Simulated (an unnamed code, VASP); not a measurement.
# Ti2AlN: VASP beside the unnamed code

Wanted: the spread between two codes on one cell, functional and k mesh. The structure shown comes from an earlier run, which isn't shown and may have moved the atoms alone.

Program: the unnamed code. Level of theory: plane waves, with VASP 6.6.1 beside it; PBEsol. Results are calculated unless marked as measured.

### 1. Starting point

The structure is hexagonal, space group P6_3/mmc (No. 194). Conventional cell: a = 2.962 Å, b = 2.962 Å, c = 13.543 Å, α = 90.00°, β = 90.00°, γ = 120.00°. Nearest to Ti lie 3 N at 2.06 Å. Nearest to Al lie 6 Ti at 2.81 Å and 6 Al at 2.96 Å. Nearest to N lie 6 Ti at 2.06 Å. Farther neighbours and most contacts between anions are not listed.

### 2. The unnamed code: elastic constants, PBEsol

The unnamed code runs on its default PAW (the set named soft_2) files.

Elastic constants are differences of stresses under small strains, so they test the stress and the mesh.

input.yaml reads:

```yaml
crystal:
  lattice:
    - [2.9622272823, 0.0, 0.0]
    - [-1.4811136411, 2.5653640782, 0.0]
    - [0.0, 0.0, 13.5434971485]
  atoms:
    - { symbol: Ti, position: [0.3333333333, 0.6666666667, 0.0851088212] }
    - { symbol: Ti, position: [0.6666666667, 0.3333333333, 0.5851088212] }
    - { symbol: Ti, position: [0.6666666667, 0.3333333333, 0.9148911788] }
    - { symbol: Ti, position: [0.3333333333, 0.6666666667, 0.4148911788] }
    - { symbol: Al, position: [0.3333333333, 0.6666666667, 0.75] }
    - { symbol: Al, position: [0.6666666667, 0.3333333333, 0.25] }
    - { symbol: "N", position: [0.0, 0.0, 0.0] }
    - { symbol: "N", position: [0.0, 0.0, 0.5] }
kpoints:
  mp_grid: { grid: [9, 9, 2] }
hamiltonian:
  xc: pbesol
scf:
  occupations: { method: gaussian, width: 0.05 }
output:
  forces: true
  stress: true
  eigenvalues: true
elastic:
  mode: relaxed_ion
  stencil: two_point
  amplitude: 0.002
```

Launch:

```console
$ dft run input.yaml --threads 8 --pin off --max-ram 16384MiB --backend cpu --events-out ev --progress --plain --runs-dir out
```

Numbers of over 12 decimals in the logs are rounded to 6 here.

Output:

```text
Engine: dft, x86_64-unknown-linux-gnu
Pseudopotentials: kind: paw
Pseudopotential: Ti, paw, valence charge 12, recommended cutoff 420 eV (normal), Ti.paw
Pseudopotential: Al, paw, valence charge 3, recommended cutoff 420 eV (normal), Al.paw
Pseudopotential: N, paw, valence charge 5, recommended cutoff 420 eV (normal), N.paw
Functional definition: PBEsol
  exchange = pbesol_x
  correlation = pbesol_c
Crystal: 8 atoms, lattice volume = 102.920 Å³
Basis set: ecut = 420 eV, 1989 PW (Γ), exchange–correlation on 40×40×192 points (8 copies of the dense FFT grid, shifted against one another)
Bands: 40, of which v1, the nominal top of the filled ones, is band 32 counted from 1 (31 counted from 0)
Symmetry: 24 space group operations
Space group: P63/mmc (ITA 194), of the structure as read, at distance tolerance 4.7e-5 Å
k-points: 24 of 162
Non-local potential: Ti, projectors of the file, l = 0: 3, l = 1: 2, l = 2: 3, l = 3: 1
Non-local potential: Al, projectors of the file, l = 0: 2, l = 1: 2, l = 2: 1
Non-local potential: N, projectors of the file, l = 0: 2, l = 1: 2, l = 2: 1
PAW form: soft (Blöchl's): semilocal exchange-correlation on the pseudo side does not see the compensation charge
PAW frozen core: Ti, regenerated for the run's functional, and the local potential with it (the file was generated under x = pbe(κ = 0.804, μ = 0.219515), c = pbe(β = 0.066725))
PAW frozen core: Al, regenerated for the run's functional, and the local potential with it (the file was generated under x = pbe(κ = 0.804, μ = 0.219515), c = pbe(β = 0.066725))
PAW frozen core: N, regenerated for the run's functional, and the local potential with it (the file was generated under x = pbe(κ = 0.804, μ = 0.219515), c = pbe(β = 0.066725))
PAW one-centre angular grid: Ti, 590 points (default); XC on 64 Gauss nodes
PAW one-centre angular grid: Al, 110 points (default); XC on 64 Gauss nodes
PAW one-centre angular grid: N, 110 points (default); XC on 64 Gauss nodes
Initial density: superposition of atomic densities (neutral atoms: chi_scale 0, normalization atom), corrected by the library's trained network
Initial wavefunctions: pseudopotential atomic-orbital guess
Functional: x = pbesol(κ = 0.804, μ = 0.123457), c = pbesol(β = 0.046)
SCF iter   1: F=—  HF=-11711.981754 eV  |F-HF|=—  |Δ(HF+E_count)|=         —  Δρ=1.03e-2  dr2=2.44e-1  ethr=1.77e-3  ⟨swp⟩=5.7  Hψ=3888  notcnv=0  defer=1
preconditioner: auto → Resta (q_TF=auto, 2.521 Å⁻¹)  ε∞=10.5  [insulator: Δε(μ)=0.056 eV  Ē_g=6.704 eV  σ=0.050 eV  W_gap=0.56  n_scr=28 (ndim 8)  ℏωp=20.7 eV  f_vac=0.000  D(μ)=4.31/eV (n_scr^D=40)  ε∞_Penn≈10.5]
SCF iter   2: F=—  HF=-11711.944565 eV  |F-HF|=—  |Δ(HF+E_count)|=   3.72e-2  Δρ=3.23e-3  dr2=2.17e-2  ethr=3.82e-4  ⟨swp⟩=2.6  Hψ=1385  notcnv=0  defer=69
preconditioner: auto → Kerker (q_TF=auto, 2.521 Å⁻¹)  [metal: Δε(μ)=0.012 eV  Ē_g=6.670 eV  σ=0.050 eV  W_gap=0.13  n_scr=28 (ndim 8)  ℏωp=20.7 eV  f_vac=0.000  D(μ)=6.27/eV (n_scr^D=68)]
SCF iter   3: F=—  HF=-11711.941773 eV  |F-HF|=—  |Δ(HF+E_count)|=   2.79e-3  Δρ=9.13e-4  dr2=4.73e-4  ethr=3.40e-5  ⟨swp⟩=2.0  Hψ=1101  notcnv=0  defer=69
SCF iter   4: F=—  HF=-11711.941760 eV  |F-HF|=—  |Δ(HF+E_count)|=   1.25e-5  Δρ=2.50e-4  dr2=6.78e-5  ethr=7.39e-7  ⟨swp⟩=2.1  Hψ=1219  notcnv=0  defer=69
SCF iter   5: F=—  HF=-11711.941694 eV  |F-HF|=—  |Δ(HF+E_count)|=   6.60e-5  Δρ=6.78e-5  dr2=4.16e-6  ethr=1.06e-7  ⟨swp⟩=2.0  Hψ=1148  notcnv=0  defer=69
SCF iter   6: F=—  HF=-11711.941690 eV  |F-HF|=—  |Δ(HF+E_count)|=   4.27e-6  Δρ=1.51e-5  dr2=1.93e-7  ethr=6.50e-9  ⟨swp⟩=2.2  Hψ=1226  notcnv=0  defer=69
SCF iter   7: F=—  HF=-11711.941690 eV  |F-HF|=—  |Δ(HF+E_count)|=   4.64e-8  Δρ=3.29e-6  dr2=8.81e-9  ethr=3.02e-10  ⟨swp⟩=3.0  Hψ=1655  notcnv=0  defer=69
SCF iter   8: F=—  HF=-11711.941690 eV  |F-HF|=—  |Δ(HF+E_count)|=   2.40e-9  Δρ=8.13e-7  dr2=8.18e-10  ethr=1.38e-11  ⟨swp⟩=2.0  Hψ=1550  notcnv=0  defer=69
SCF iter   9: F=—  HF=-11711.941690 eV  |F-HF|=—  |Δ(HF+E_count)|=  1.40e-10  Δρ=1.39e-7  dr2=2.18e-11  ethr=1.28e-12  ⟨swp⟩=2.5  Hψ=1350  notcnv=0  defer=69
SCF iter  10: F=—  HF=-11711.941690 eV  |F-HF|=—  |Δ(HF+E_count)|=  7.28e-12  Δρ=3.25e-8  dr2=9.32e-13  ethr=3.41e-14 (applied; sched 1.00e-12)  ⟨swp⟩=2.2  Hψ=1258  notcnv=0  defer=69
[...]
SCF 1 converged in 11 iterations: F = -11711.941690 eV  dr2 = 6.32e-14
  greatest PAW one-centre occupation: 0.999 electrons in one spin orbital (limit 2), on the Ti atom at site 3 (counted from 0), in its partial waves of l = 0
Crystal: 8 atoms, lattice volume = 102.714 Å³
Symmetry: 8 space group operations
k-points: 50 of 162
Initial density: handed on by an earlier stage of this run
[...]
SCF 28 converged in 9 iterations: F = -11711.941555 eV  dr2 = 2.89e-14
relax step   3: F+E_penalty+E_count = -11711.94155493 eV  Δ(F+E_penalty+E_count) = -4.238e-9 eV  max|allowed force component| = 2.157e-5 eV/Å  Δτ_max = 0.0000 Å  (9 SCF iters, accepted)
[...]
SCF iter   9: F=—  HF=-11711.941555 eV  |F-HF|=—  |Δ(HF+E_count)|=  1.82e-12  Δρ=6.55e-8  dr2=7.26e-12  ethr=2.83e-14 (applied; sched 1.00e-12)  ⟨swp⟩=1.0  Hψ=2000  notcnv=0
iter 10 did not close the SCF: its close was put off for the readings that it lacked (scf_convergence_deferred on its scf_iter line)
SCF iter  10: F=-11711.941555 eV  HF=-11711.941555 eV  |F-HF|=3.64e-12  |Δ(HF+E_count)|=  3.64e-12  Δρ=1.18e-9  dr2=1.20e-15  ethr=1.13e-14 (applied; sched 1.00e-12)  ⟨swp⟩=2.0  Hψ=2477  notcnv=0
iter 11 did not close the SCF: its close was put off for the readings that it lacked (scf_convergence_deferred on its scf_iter line)
SCF iter  11: F=-11711.941555 eV  HF=-11711.941555 eV  |F-HF|=0.00e0  |Δ(HF+E_count)|=  3.64e-12  Δρ=5.44e-10  dr2=2.58e-16  ethr=1.56e-16 (applied; sched 1.00e-12)  ⟨swp⟩=1.5  Hψ=2189  notcnv=0
iter 12 did not close the SCF: its close was put off for the readings that it lacked (scf_convergence_deferred on its scf_iter line)
SCF iter  12: F=-11711.941555 eV  HF=-11711.941555 eV  |F-HF|=0.00e0  |Δ(HF+E_count)|=  1.82e-12  Δρ=2.86e-10  dr2=1.25e-16  ethr=1.56e-16 (applied; sched 1.00e-12)  ⟨swp⟩=1.0  Hψ=2000  notcnv=0
iter 13 did not close the SCF: its close was put off for the readings that it lacked (scf_convergence_deferred on its scf_iter line)
SCF iter  13: F=-11711.941555 eV  HF=-11711.941555 eV  |F-HF|=1.82e-12  |Δ(HF+E_count)|=  1.82e-12  Δρ=5.33e-11  dr2=9.26e-18  ethr=1.56e-16 (applied; sched 1.00e-12)  ⟨swp⟩=1.0  Hψ=2000  notcnv=0
SCF iter  14: F=-11711.941555 eV  HF=-11711.941555 eV  |F-HF|=3.64e-12  |Δ(HF+E_count)|=  1.82e-12  Δρ=4.58e-11  dr2=2.47e-18  ethr=1.00e-12  ⟨swp⟩=1.0  Hψ=4200  notcnv=0
SCF 29 converged in 14 iterations: F = -11711.941555 eV  dr2 = 2.47e-18
SCF converged after 11 iterations
Free energy (F): -11711.941690 eV
Harris-Foulkes:  -11711.941690 eV  (|F-HF|=1.82e-12)
Internal energy: -11711.933361 eV  (E = F + TS)
E sigma→0 (E₀):  -11711.937525 eV
Entropy (-TS):   -0.008329 eV (-1.041 meV/atom)
Fermi energy:    12.951833 eV
--- Per-component energies (eV) ---
  E_band       = -578.421251
  E_kinetic    = 1407.778458
  E_local      = -5839.053777  (includes V_loc(G=0)·N_el)
  E_nonlocal   = 144.953178
  E_hartree    = 2569.885293
  E_xc         = -591.514608
  E_vxc        = -705.605994  (∫ρ·V_xc dr)
  E_paw        = -5243.802898  (= ΣΔE_a)
  E_vpaw       = -726.264308  (= ΣTr[D̂ρ^β])
  E_aug_tail   = 0.000600  (compensation charges beyond the density's cutoff)
  E_ewald      = -4160.831620
  E_core_change = 0.652013  (= ΣΔE_core)
  E_smearing   = -0.008329  (= −TS)
  E_closure    = -0.000000  (closes the sum)
  Σ components = -11711.941690   (vs F -11711.941690, Δ=0.00e0)
--- Forces (eV/Å), atoms counted from 1 ---
  atom   1  Ti     0.00000000     0.00000000    -0.00001602
  atom   2  Ti    -0.00000000    -0.00000000    -0.00001602
  atom   3  Ti    -0.00000000    -0.00000000     0.00001602
  atom   4  Ti     0.00000000     0.00000000     0.00001602
  atom   5  Al     0.00000000     0.00000000     0.00000000
  atom   6  Al    -0.00000000    -0.00000000     0.00000000
  atom   7  N     -0.00000000     0.00000000     0.00000000
  atom   8  N     -0.00000000     0.00000000     0.00000000
  max |Σ_I F_I| component: 2.08e-17 eV/Å
--- Stress (GPa, compression-positive) ---
        0.000169       0.000000       0.000000
        0.000000       0.000169       0.000000
        0.000000       0.000000       0.000562
  P = ⅓ Tr σ = 0.0003 GPa (0.003 kbar)
--- Band table (eV; the first three rows and the last of 24) ---
  k-point 0: bands = [... 28 lower, 12.4431, 12.9853, 13.4345, 13.4345, 13.4516, 13.4516, 14.4730, 14.4730, ... 4 higher]
  k-point 1: bands = [... 28 lower, 12.7761, 12.7761, 13.4430, 13.4430, 13.4430, 13.4430, 14.4946, 14.4946, ... 4 higher]
  k-point 2: bands = [... 28 lower, 12.5218, 12.9323, 12.9450, 13.1451, 13.6210, 13.6450, 13.8717, 14.2512, ... 4 higher]
  k-point 23: bands = [... 28 lower, 11.3443, 11.3443, 11.8405, 11.8405, 12.7382, 12.7382, 14.1408, 14.1408, ... 4 higher]
--- Elastic constants: 3 strain directions × 2 members + reference (group order 24) ---
  dense FFT box of the reference and of every strained cell: 20×20×96
  strains applied: 11, 33, 23; error gains: componentwise 1.00 (the most a stress slope's error grows in a printed constant), spectral 1.41 (1 for all six strains in a standard setting)
  C = ∂σ_k/∂η_j (tension-positive GPa; Voigt order 11 22 33 23 13 12):
       307.974     89.728     92.896      0.000      0.000      0.000
        89.728    307.974     92.896      0.000      0.000     -0.000
        92.789     92.789    307.076      0.000      0.000      0.000
         0.000      0.000      0.000    122.592      0.000      0.000
         0.000      0.000      0.000     -0.000    122.592      0.000
        -0.000      0.000     -0.000      0.000      0.000    109.123
  reference stress σ⁰ (GPa):     -0.000     -0.000     -0.001     -0.000     -0.000     -0.000
  C* (energy form; C + prestress term) asymmetry max|C*_kj − C*_jk| = 1.075e-1 GPa — a small one proves nothing (zero by symmetry where the batch's group is 432, −43m or m−3m); a large one is finite-difference/SCF noise where every solve meets its electron count
  moduli (Voigt/Reuss/Hill, GPa): K = 163.76/163.76/163.76   G = 114.04/113.61/113.82   E = 277.24   ν = 0.218
  mechanically stable: yes (min eigenvalue of sym C = 109.12 GPa)
  strain η (Voigt 11):  stress-route row diagonal C_11 = 307.97 GPa, energy-path curvature d²(F+E_count+ΔE)/dδ²/Ω₀ = 308.12 GPa
         δ    σ_11 (GPa)             F (eV)   n_scf  n_hpsi   n_pw
    -2.000e-3      -0.6217      -11711.9413402      14   40483   2042   relax 5 steps, max|allowed force component| 5.69e-6 eV/Å
     2.000e-3       0.6102      -11711.9413422      14   40500   2056   relax 3 steps, max|allowed force component| 2.48e-6 eV/Å
  strain η (Voigt 33):  stress-route row diagonal C_33 = 307.08 GPa, energy-path curvature d²(F+E_count+ΔE)/dδ²/Ω₀ = 306.75 GPa
         δ    σ_33 (GPa)             F (eV)   n_scf  n_hpsi   n_pw
    -2.000e-3      -0.6181      -11711.9413628      14   19388   2052   relax 3 steps, max|allowed force component| 4.55e-7 eV/Å
     2.000e-3       0.6102      -11711.9413410      14   19389   2055   relax 3 steps, max|allowed force component| 1.91e-7 eV/Å
  strain η (Voigt 23):  stress-route row diagonal C_44 = 122.59 GPa, energy-path curvature d²(F+E_count+ΔE)/dδ²/Ω₀ = 122.48 GPa
         δ    σ_23 (GPa)             F (eV)   n_scf  n_hpsi   n_pw
    -2.000e-3      -0.2452      -11711.9415549      14   40634   2052   relax 5 steps, max|allowed force component| 4.02e-6 eV/Å
     2.000e-3       0.2452      -11711.9415549      14   40634   2052   relax 3 steps, max|allowed force component| 2.16e-5 eV/Å
```

Elapsed: 62 s, on 8 threads of Intel Xeon at 2.70GHz, shared host; peak memory 0.73 GiB.

(Continued in part 2 of 2.)

[Lines on the potential files, build, host, timing and source positions are cut from VASP's logs without a mark.]

[Logs are printed without paths, hosts, clocks, repeated set-up lines and the standing remarks that a program may print on its own settings, such as how far it seeks lower states.]

[Hosts, paths, dates, database ids (printed as entryN), source tags and the programs' standing remarks are cut or masked in the printed files.]

[VASP runs that did not converge can be left out without a line of their own.]
